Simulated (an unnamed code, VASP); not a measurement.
**Cross-check of Sn7Ge57 (Ge0.894Sn0.106, diamond-type) between VASP and the unnamed code**

Aim: how closely do two programs agree when they are given the same cell, functional and k mesh? The cell is invented: As first built, before any earlier steps moved the atoms or strained the cell (in the runner's words): 2x2x2 conventional cells of the Ge type (64 atoms: 57 Ge, 7 Sn); Ge/Sn share their sites, the best of 600 random draws by like-pair counts in two shells; start lattice by linear mixing of the end members' cells; atoms moved at random by 0.02 A. It may not be a known or stable phase. The cell is taken from a series of runs on this material, whose earlier steps may have relaxed, scaled, displaced or heated it; both programs get it as it stands.

Calculated with the unnamed code; plane waves, with VASP 6.6.1 beside it; PBE.

## 1. Starting point

The cell holds 64 atoms: 57 Ge and 7 Sn. Cell: a = 11.719 Å, b = 11.716 Å, c = 11.720 Å, α = 90.0°, β = 90.0°, γ = 90.0°. It derives from Ge (Ge type, space group 227), repeated 2×2×2. As first built, before any earlier steps moved the atoms or strained the cell (in the runner's words): 2x2x2 conventional cells of the Ge type (64 atoms: 57 Ge, 7 Sn); Ge/Sn share their sites, the best of 600 random draws by like-pair counts in two shells; start lattice by linear mixing of the end members' cells; atoms moved at random by 0.02 A.

## 2. The unnamed code: single point, PBE

The unnamed code runs on its default PAW (the set named soft_2) files.

A single point takes one fixed geometry, so differences don't come from the geometry; what else differs is listed under the comparison.

The input, input.yaml:

```yaml
crystal:
  lattice:
    - [11.71879, 0.00013, -0.00021]
    - [0.00013, 11.71632, -0.00215]
    - [-0.00021, -0.00215, 11.72011]
  atoms:
    - { symbol: Ge, position: [0.99249, 0.00592, 0.25539] }
    - { symbol: Ge, position: [0.12282, 0.37542, 0.12837] }
    - { symbol: Ge, position: [0.99641, 0.24735, 0.00553] }
    - { symbol: Ge, position: [0.1208, 0.12571, 0.37583] }
    - { symbol: Ge, position: [0.25063, 0.99907, 0.98823] }
    - { symbol: Ge, position: [0.37633, 0.37853, 0.37377] }
    - { symbol: Ge, position: [0.24489, 0.25501, 0.25618] }
    - { symbol: Ge, position: [0.99579, 0.998, 0.74802] }
    - { symbol: Ge, position: [0.12139, 0.37731, 0.60944] }
    - { symbol: Ge, position: [0.99624, 0.24848, 0.49776] }
    - { symbol: Ge, position: [0.11259, 0.11845, 0.87912] }
    - { symbol: Ge, position: [0.24375, 0.99169, 0.49171] }
    - { symbol: Ge, position: [0.0042, 0.49531, 0.25751] }
    - { symbol: Ge, position: [0.99879, 0.75216, 0.98828] }
    - { symbol: Ge, position: [0.12731, 0.62425, 0.37782] }
    - { symbol: Ge, position: [0.24572, 0.50898, 0.01143] }
    - { symbol: Ge, position: [0.37654, 0.87055, 0.37673] }
    - { symbol: Ge, position: [0.25678, 0.74401, 0.25635] }
    - { symbol: Ge, position: [0.3777, 0.62583, 0.12911] }
    - { symbol: Ge, position: [0.12327, 0.87308, 0.62466] }
    - { symbol: Ge, position: [0.99884, 0.75116, 0.49836] }
    - { symbol: Ge, position: [0.1317, 0.63108, 0.87745] }
    - { symbol: Ge, position: [0.25322, 0.50191, 0.49854] }
    - { symbol: Ge, position: [0.37819, 0.87231, 0.87282] }
    - { symbol: Ge, position: [0.25339, 0.75076, 0.74809] }
    - { symbol: Ge, position: [0.37575, 0.62667, 0.62314] }
    - { symbol: Ge, position: [0.50471, 0.99418, 0.25717] }
    - { symbol: Ge, position: [0.62719, 0.37479, 0.12766] }
    - { symbol: Ge, position: [0.51481, 0.24906, 0.00147] }
    - { symbol: Ge, position: [0.62926, 0.12557, 0.37436] }
    - { symbol: Ge, position: [0.75203, 0.99836, 0.00159] }
    - { symbol: Ge, position: [0.87414, 0.37364, 0.37573] }
    - { symbol: Ge, position: [0.75084, 0.25109, 0.25] }
    - { symbol: Ge, position: [0.87188, 0.1255, 0.12781] }
    - { symbol: Ge, position: [0.50917, 0.99217, 0.75567] }
    - { symbol: Ge, position: [0.62923, 0.37738, 0.62255] }
    - { symbol: Ge, position: [0.50792, 0.25646, 0.49226] }
    - { symbol: Ge, position: [0.63077, 0.12168, 0.87511] }
    - { symbol: Ge, position: [0.74972, 0.00154, 0.50296] }
    - { symbol: Ge, position: [0.8687, 0.36649, 0.87937] }
    - { symbol: Ge, position: [0.7496, 0.24708, 0.74832] }
    - { symbol: Ge, position: [0.87504, 0.12522, 0.62492] }
    - { symbol: Ge, position: [0.50115, 0.49997, 0.24877] }
    - { symbol: Ge, position: [0.62494, 0.87477, 0.12636] }
    - { symbol: Ge, position: [0.50016, 0.74905, 0.00122] }
    - { symbol: Ge, position: [0.62249, 0.62548, 0.37575] }
    - { symbol: Ge, position: [0.74232, 0.49372, 0.99517] }
    - { symbol: Ge, position: [0.87262, 0.87822, 0.37829] }
    - { symbol: Ge, position: [0.74513, 0.75519, 0.25608] }
    - { symbol: Ge, position: [0.50698, 0.50846, 0.74174] }
    - { symbol: Ge, position: [0.62683, 0.87349, 0.62553] }
    - { symbol: Ge, position: [0.50001, 0.7502, 0.5019] }
    - { symbol: Ge, position: [0.62587, 0.62714, 0.87226] }
    - { symbol: Ge, position: [0.75023, 0.50176, 0.49702] }
    - { symbol: Ge, position: [0.87214, 0.87539, 0.87069] }
    - { symbol: Ge, position: [0.74907, 0.75154, 0.74826] }
    - { symbol: Ge, position: [0.86843, 0.63194, 0.61864] }
    - { symbol: Sn, position: [0.37637, 0.12491, 0.1261] }
    - { symbol: Sn, position: [0.38144, 0.38455, 0.88121] }
    - { symbol: Sn, position: [0.23845, 0.24959, 0.74915] }
    - { symbol: Sn, position: [0.38236, 0.11674, 0.61769] }
    - { symbol: Sn, position: [0.12517, 0.87506, 0.12671] }
    - { symbol: Sn, position: [0.99749, 0.50134, 0.74912] }
    - { symbol: Sn, position: [0.87381, 0.62343, 0.12429] }
kpoints:
  mp_grid: { grid: [2, 2, 2] }
hamiltonian:
  xc: pbe
scf:
  occupations: { method: fermi_dirac, width: 0.01 }
output:
  forces: true
  stress: true
  eigenvalues: true
```

The run is started by

```sh
$ dft run input.yaml --threads 8 --pin off --max-ram 15360MiB --backend cpu --events-out ev --progress --plain --runs-dir out
```

Numbers of over 12 decimals in the logs are rounded to 6 here.

The log of the run:

```text
Engine: dft, aarch64-unknown-linux-gnu
Pseudopotentials: kind: paw
Pseudopotential: Ge, paw, valence charge 14, recommended cutoff 420 eV (normal), Ge.paw
Pseudopotential: Sn, paw, valence charge 14, recommended cutoff 420 eV (normal), Sn.paw
Functional definition: PBE
  parameter kappa = 0.804
  parameter beta = 0.066725
  exchange = pbe_x(kappa = kappa, mu = beta*pi^2/3)
  correlation = pbe_c(beta = beta)
Crystal: 64 atoms, lattice volume = 1609.184 Å³
Basis set: ecut = 420 eV, 31439 PW (Γ), exchange–correlation on 160×160×160 points (8 copies of the dense FFT grid, shifted against one another)
Bands: 538, of which v1, the nominal top of the filled ones, is band 448 counted from 1 (447 counted from 0)
Symmetry: 1 space group operations
Space group: P1 (ITA 1), of the structure as read, at distance tolerance 1.2e-4 Å
k-points: 8
Non-local potential: Ge, projectors of the file, l = 0: 2, l = 1: 2, l = 2: 3, l = 3: 1
Non-local potential: Sn, projectors of the file, l = 0: 2, l = 1: 2, l = 2: 2, l = 3: 2
PAW form: soft (Blöchl's): semilocal exchange-correlation on the pseudo side does not see the compensation charge
PAW one-centre angular grid: Ge, 590 points (default); XC on 64 Gauss nodes
PAW one-centre angular grid: Sn, 590 points (default); XC on 64 Gauss nodes
Initial density: superposition of atomic densities (neutral atoms: chi_scale 0, normalization atom), corrected by the library's trained network
Initial wavefunctions: pseudopotential atomic-orbital guess
Functional: x = pbe(κ = 0.804, μ = 0.219515), c = pbe(β = 0.066725)
SCF iter   1: F=—  HF=-286981.787975 eV  |F-HF|=—  |Δ(HF+E_count)|=         —  Δρ=1.56e-3  dr2=8.25e-2  ethr=1.77e-3  ⟨swp⟩=6.0  Hψ=15552  notcnv=0  defer=3
preconditioner: auto → LDOS  [insulator: Δε(μ)=0.044 eV  Ē_g=21.873 eV  σ=0.010 eV  W_gap=0.80  n_scr=436 (ndim 8)  ℏωp=27.7 eV  f_vac=0.091  D(μ)=4.46/eV (n_scr^D=6)  ε∞_Penn≈2.6  β→1.0]
SCF iter   2: F=—  HF=-286981.783116 eV  |F-HF|=—  |Δ(HF+E_count)|=   4.86e-3  Δρ=1.28e-3  dr2=8.04e-2  ethr=9.21e-6  ⟨swp⟩=3.0  Hψ=8711  notcnv=0  defer=631
SCF iter   3: F=—  HF=-286981.761847 eV  |F-HF|=—  |Δ(HF+E_count)|=   2.13e-2  Δρ=4.35e-4  dr2=1.69e-2  ethr=8.98e-6  ⟨swp⟩=3.6  Hψ=7440  notcnv=0  defer=487
automatic band count: iteration 3 solves 520 bands in place of 538: the levels show a gap, and the empty bands left out lie too high to hold charge; the band table lists the bands solved (type scf.n_extra_bands for more)
SCF iter   4: F=—  HF=-286981.758161 eV  |F-HF|=—  |Δ(HF+E_count)|=   3.69e-3  Δρ=1.26e-4  dr2=6.82e-4  ethr=1.88e-6  ⟨swp⟩=2.4  Hψ=5069  notcnv=0  defer=487
SCF iter   5: F=—  HF=-286981.757907 eV  |F-HF|=—  |Δ(HF+E_count)|=   2.54e-4  Δρ=3.20e-5  dr2=2.39e-5  ethr=7.61e-8  ⟨swp⟩=2.0  Hψ=7258  notcnv=0  defer=487
SCF iter   6: F=—  HF=-286981.758084 eV  |F-HF|=—  |Δ(HF+E_count)|=   1.76e-4  Δρ=1.13e-5  dr2=7.26e-6  ethr=2.67e-9  ⟨swp⟩=3.0  Hψ=8187  notcnv=0  defer=487
SCF iter   7: F=—  HF=-286981.758085 eV  |F-HF|=—  |Δ(HF+E_count)|=   1.17e-6  Δρ=4.36e-6  dr2=4.01e-7  ethr=8.10e-10  ⟨swp⟩=2.0  Hψ=4978  notcnv=0  defer=487
SCF iter   8: F=-286981.758085 eV  HF=-286981.758085 eV  |F-HF|=2.37e-8  |Δ(HF+E_count)|=   6.31e-8  Δρ=1.59e-6  dr2=3.00e-8  ethr=1.12e-11  ⟨swp⟩=9.5  Hψ=17738  notcnv=0
SCF 1 converged in 8 iterations: F = -286981.758085 eV  dr2 = 3.00e-8
  greatest PAW one-centre occupation: 0.998 electrons in one spin orbital (limit 2), on the Ge atom at site 10 (counted from 0), in its partial waves of l = 2
SCF converged after 8 iterations
Free energy (F): -286981.758085 eV
Harris-Foulkes:  -286981.758085 eV  (|F-HF|=2.37e-8)
Internal energy: -286981.756396 eV  (E = F + TS)
E sigma→0 (E₀):  -286981.757240 eV
Entropy (-TS):   -0.001690 eV (-0.026 meV/atom)
Fermi energy:    7.750861 eV
--- Per-component energies (eV) ---
  E_band       = -9905.942504
  E_kinetic    = 7624.779838
  E_local      = -152189.537037  (includes V_loc(G=0)·N_el)
  E_nonlocal   = 23602.356471
  E_hartree    = 67842.539841
  E_xc         = -6962.688850
  E_vxc        = -4325.113924  (∫ρ·V_xc dr)
  E_paw        = -144077.078676  (= ΣΔE_a)
  E_vpaw       = -20303.511814  (= ΣTr[D̂ρ^β])
  E_aug_tail   = 0.017689  (compensation charges beyond the density's cutoff)
  E_ewald      = -82822.145670
  E_smearing   = -0.001690  (= −TS)
  E_closure    = -0.000000  (closes the sum)
  Σ components = -286981.758085   (vs F -286981.758085, Δ=0.00e0)
--- Forces (eV/Å), atoms counted from 1 ---
  atom   1  Ge    -0.01968543     0.00156290     0.00362555
  atom   2  Ge     0.00310464    -0.01259608    -0.01506373
  atom   3  Ge     0.00849489     0.01723963     0.00169097
  atom   4  Ge     0.02935292     0.01723741    -0.01093268
  atom   5  Ge     0.02776554    -0.00179121    -0.03798975
  atom   6  Ge    -0.01084254    -0.00756583    -0.01390743
  atom   7  Ge    -0.00053840     0.00838755     0.01151169
[...]
k-point 7: bands = [... 444 lower, 7.1559, 7.1825, 7.2919, 7.3045, 8.0194, 8.0457, 8.0915, 8.1377, ... 68 higher]
```

Run time: 96 s. Hardware: 8 threads of Arm Neoverse V2, shared host; peak memory 10 GiB.

The run ends at a pressure of 0.22 GPa, with forces up to 0.047 eV/Å.

## 3. VASP: single point, PBE

The same cell, functional, mesh and smearing now go to VASP, with its own data sets.

Lines of VASP's logs that name or quote its potential files are left out.

The input, INCAR:

```
SYSTEM = Sn7Ge57
PREC = Accurate
ENCUT = 500
EDIFF = 1E-06
NELM = 120
ISMEAR = -1
SIGMA = 0.01
LREAL = Auto
ALGO = Normal
GGA = PE
NBANDS = 520
LORBIT = 11
LWAVE = .FALSE.
LCHARG = .FALSE.
ISIF = 2
LASPH = .TRUE.
GGA_COMPAT = .FALSE.
KPAR = 8
```

The input, POSCAR:

```
Sn7Ge57
1.0
   11.7187900000      0.0001300000     -0.0002100000
    0.0001300000     11.7163200000     -0.0021500000
   -0.0002100000     -0.0021500000     11.7201100000
Ge Sn
57 7
Direct
    0.9924900000      0.0059200000      0.2553900000
    0.1228200000      0.3754200000      0.1283700000
    0.9964100000      0.2473500000      0.0055300000
    0.1208000000      0.1257100000      0.3758300000
    0.2506300000      0.9990700000      0.9882300000
    0.3763300000      0.3785300000      0.3737700000
    0.2448900000      0.2550100000      0.2561800000
    0.9957900000      0.9980000000      0.7480200000
    0.1213900000      0.3773100000      0.6094400000
    0.9962400000      0.2484800000      0.4977600000
    0.1125900000      0.1184500000      0.8791200000
    0.2437500000      0.9916900000      0.4917100000
    0.0042000000      0.4953100000      0.2575100000
    0.9987900000      0.7521600000      0.9882800000
    0.1273100000      0.6242500000      0.3778200000
    0.2457200000      0.5089800000      0.0114300000
    0.3765400000      0.8705500000      0.3767300000
    0.2567800000      0.7440100000      0.2563500000
    0.3777000000      0.6258300000      0.1291100000
    0.1232700000      0.8730800000      0.6246600000
    0.9988400000      0.7511600000      0.4983600000
    0.1317000000      0.6310800000      0.8774500000
    0.2532200000      0.5019100000      0.4985400000
    0.3781900000      0.8723100000      0.8728200000
    0.2533900000      0.7507600000      0.7480900000
    0.3757500000      0.6266700000      0.6231400000
    0.5047100000      0.9941800000      0.2571700000
    0.6271900000      0.3747900000      0.1276600000
    0.5148100000      0.2490600000      0.0014700000
    0.6292600000      0.1255700000      0.3743600000
    0.7520300000      0.9983600000      0.0015900000
    0.8741400000      0.3736400000      0.3757300000
    0.7508400000      0.2510900000      0.2500000000
    0.8718800000      0.1255000000      0.1278100000
    0.5091700000      0.9921700000      0.7556700000
    0.6292300000      0.3773800000      0.6225500000
    0.5079200000      0.2564600000      0.4922600000
    0.6307700000      0.1216800000      0.8751100000
    0.7497200000      0.0015400000      0.5029600000
    0.8687000000      0.3664900000      0.8793700000
    0.7496000000      0.2470800000      0.7483200000
    0.8750400000      0.1252200000      0.6249200000
    0.5011500000      0.4999700000      0.2487700000
    0.6249400000      0.8747700000      0.1263600000
    0.5001600000      0.7490500000      0.0012200000
    0.6224900000      0.6254800000      0.3757500000
    0.7423200000      0.4937200000      0.9951700000
    0.8726200000      0.8782200000      0.3782900000
    0.7451300000      0.7551900000      0.2560800000
    0.5069800000      0.5084600000      0.7417400000
    0.6268300000      0.8734900000      0.6255300000
    0.5000100000      0.7502000000      0.5019000000
    0.6258700000      0.6271400000      0.8722600000
    0.7502300000      0.5017600000      0.4970200000
    0.8721400000      0.8753900000      0.8706900000
    0.7490700000      0.7515400000      0.7482600000
    0.8684300000      0.6319400000      0.6186400000
    0.3763700000      0.1249100000      0.1261000000
    0.3814400000      0.3845500000      0.8812100000
    0.2384500000      0.2495900000      0.7491500000
    0.3823600000      0.1167400000      0.6176900000
    0.1251700000      0.8750600000      0.1267100000
    0.9974900000      0.5013400000      0.7491200000
    0.8738100000      0.6234300000      0.1242900000
```

The input, KPOINTS:

```
Automatic mesh
0
Gamma
2 2 2
0 0 0
```

Potentials, in the order of the species: Ge_d and Sn_d (PBE family, release 64).

The run is started by

```sh
$ mpirun -np 8 vasp_std
```

The log of the run:

```text
[banner, memory and clock lines left out]
running    8 mpi-ranks, on    1 nodes
[...]
|                                                                             |
|           W    W    AA    RRRRR   N    N  II  N    N   GGGG   !!!           |
|           W    W   A  A   R    R  NN   N  II  NN   N  G    G  !!!           |
|           W    W  A    A  R    R  N N  N  II  N N  N  G       !!!           |
|           W WW W  AAAAAA  RRRRR   N  N N  II  N  N N  G  GGG   !            |
|           WW  WW  A    A  R   R   N   NN  II  N   NN  G    G                |
|           W    W  A    A  R    R  N    N  II  N    N   GGGG   !!!           |
|                                                                             |
|     For optimal performance we recommend to set                             |
|       NCORE = 2 up to number-of-cores-per-socket                            |
|     NCORE specifies how many cores store one orbital (NPAR=cpu/NCORE).      |
|     This setting can greatly improve the performance of VASP for DFT.       |
|     The default, NCORE=1 might be grossly inefficient on modern             |
|     multi-core architectures or massively parallel machines. Do your        |
|     Unfortunately you need to use the default for GW and RPA                |
|     calculations (for HF NCORE is supported but not extensively tested      |
|     yet).                                                                   |
|                                                                             |

 LDA part: xc-table for (Slater+PW92), standard interpolation
 POSCAR, INCAR and KPOINTS ok, starting setup
[...]
entering main loop
       N       E                     dE             d eps       ncg     rms          rms(c)
DAV:   1     0.163318485424E+05    0.16332E+05   -0.33585E+05  8840   0.441E+03
DAV:   2     0.385055523489E+04   -0.12481E+05   -0.12079E+05  8328   0.110E+03
DAV:   3     0.380804542829E+03   -0.34698E+04   -0.33368E+04  8320   0.322E+02
DAV:   4    -0.231041006713E+03   -0.61185E+03   -0.56990E+03  9280   0.131E+02
[...]
DAV:  14    -0.282684663441E+03   -0.62628E-04   -0.57458E-04  9240   0.136E-01    0.113E-02
DAV:  15    -0.282684664056E+03   -0.61493E-06   -0.38559E-05  7896   0.542E-02    0.717E-03
DAV:  16    -0.282684664466E+03   -0.41033E-06   -0.69947E-06  7944   0.596E-02
   1 F= -.28268466E+03 E0= -.28268382E+03  d E =-.169868E-02
```

Hardware: 8 MPI ranks of AMD EPYC 9R45 (Zen 5), shared host.

OUTCAR, selected parts (step 3):

```text
  Total        1.2907005      1.3368622      1.3022128     -0.0605134      0.2722909     -0.5276391
  in kB        1.2850806      1.3310413      1.2965429     -0.0602499      0.2711054     -0.5253418
  external PRESSURE =       1.3042216 kB  Pullay stress =       0.0000000 kB

 POSITION                                       TOTAL-FORCE (eV/Angst)
 -----------------------------------------------------------------------------------
     11.63073      0.06894      2.99298        -0.018368      0.000957      0.003500
      1.43932      4.39828      1.50368         0.002516     -0.011708     -0.014328
     11.67675      2.89815      0.06407         0.007275      0.016326      0.002379
      1.41557      1.47207      4.40447         0.029852      0.018246     -0.009586
      2.93700     11.70333     11.57996         0.026898     -0.001056     -0.035465
      4.41010      4.43422      4.37973        -0.009998     -0.008136     -0.014572
      2.86979      2.98726      3.00186        -0.000700      0.008777      0.009848
     11.66943     11.69141      8.76452         0.008574     -0.008486     -0.031403
      1.42246      4.41939      7.14187        -0.001730      0.016099     -0.026411
     11.67466      2.91033      5.83306        -0.016731     -0.024905      0.010479
      1.31925      1.38592     10.30310        -0.034606     -0.007196      0.027238
      2.85648     11.61793      5.76071        -0.020422     -0.019146     -0.000093
      0.04923      5.80266      3.01698         0.016197     -0.016512      0.003032
     11.70450      8.81055     11.58092        -0.012744     -0.011767     -0.026219
[...]
-----------------------------------------------------------------------------------
    total drift:                               -0.002711      0.008156     -0.014556

  FREE ENERGIE OF THE ION-ELECTRON SYSTEM (eV)
  ---------------------------------------------------
  free  energy   TOTEN  =      -282.6846644659 eV

  energy  without entropy=     -282.6829657902  energy(sigma->0) =     -282.68381513

[... 2 further parts left out ...]
```

The run ends at a pressure of 0.13 GPa, with forces up to 0.045 eV/Å.

## 4. Side by side

Known differences besides the potentials themselves: the cutoff is 420 eV in the unnamed code and 500 eV in VASP (PREC = Accurate, projectors in real space). Total energies have different zeros and are not compared.

Both answers:

| quantity | unnamed code | VASP | difference |
| --- | --- | --- | --- |
| pressure (GPa) | 0.22 | 0.13 | +0.09 |
| gap on the k mesh (eV) | 0.043 | 0.043 | 0.000 |

The largest component of a force difference here is 6 meV/Å. A gap on the mesh is an upper bound, since the band edges may lie between its points.

## 5. Results

```json
{"difference in gap on the k mesh (single point, PBE)": "1.4e-4 eV"}
```

**Reading.** The difference in gap on the k mesh is 1.4e-4 eV (single point, PBE), within the 0.08 eV picked in this series as the mark of a large difference. How closely two codes agree says nothing of how well the functional describes the real material.

[Lines on the potential files, build, host, timing and source positions are cut from VASP's logs without a mark.]

[Logs are printed without paths, hosts, clocks, repeated set-up lines and the standing remarks that a program may print on its own settings, such as how far it seeks lower states.]

[Hosts, paths, dates, database ids (printed as entryN), source tags and the programs' standing remarks are cut or masked in the printed files.]

[VASP runs that did not converge can be left out without a line of their own.]
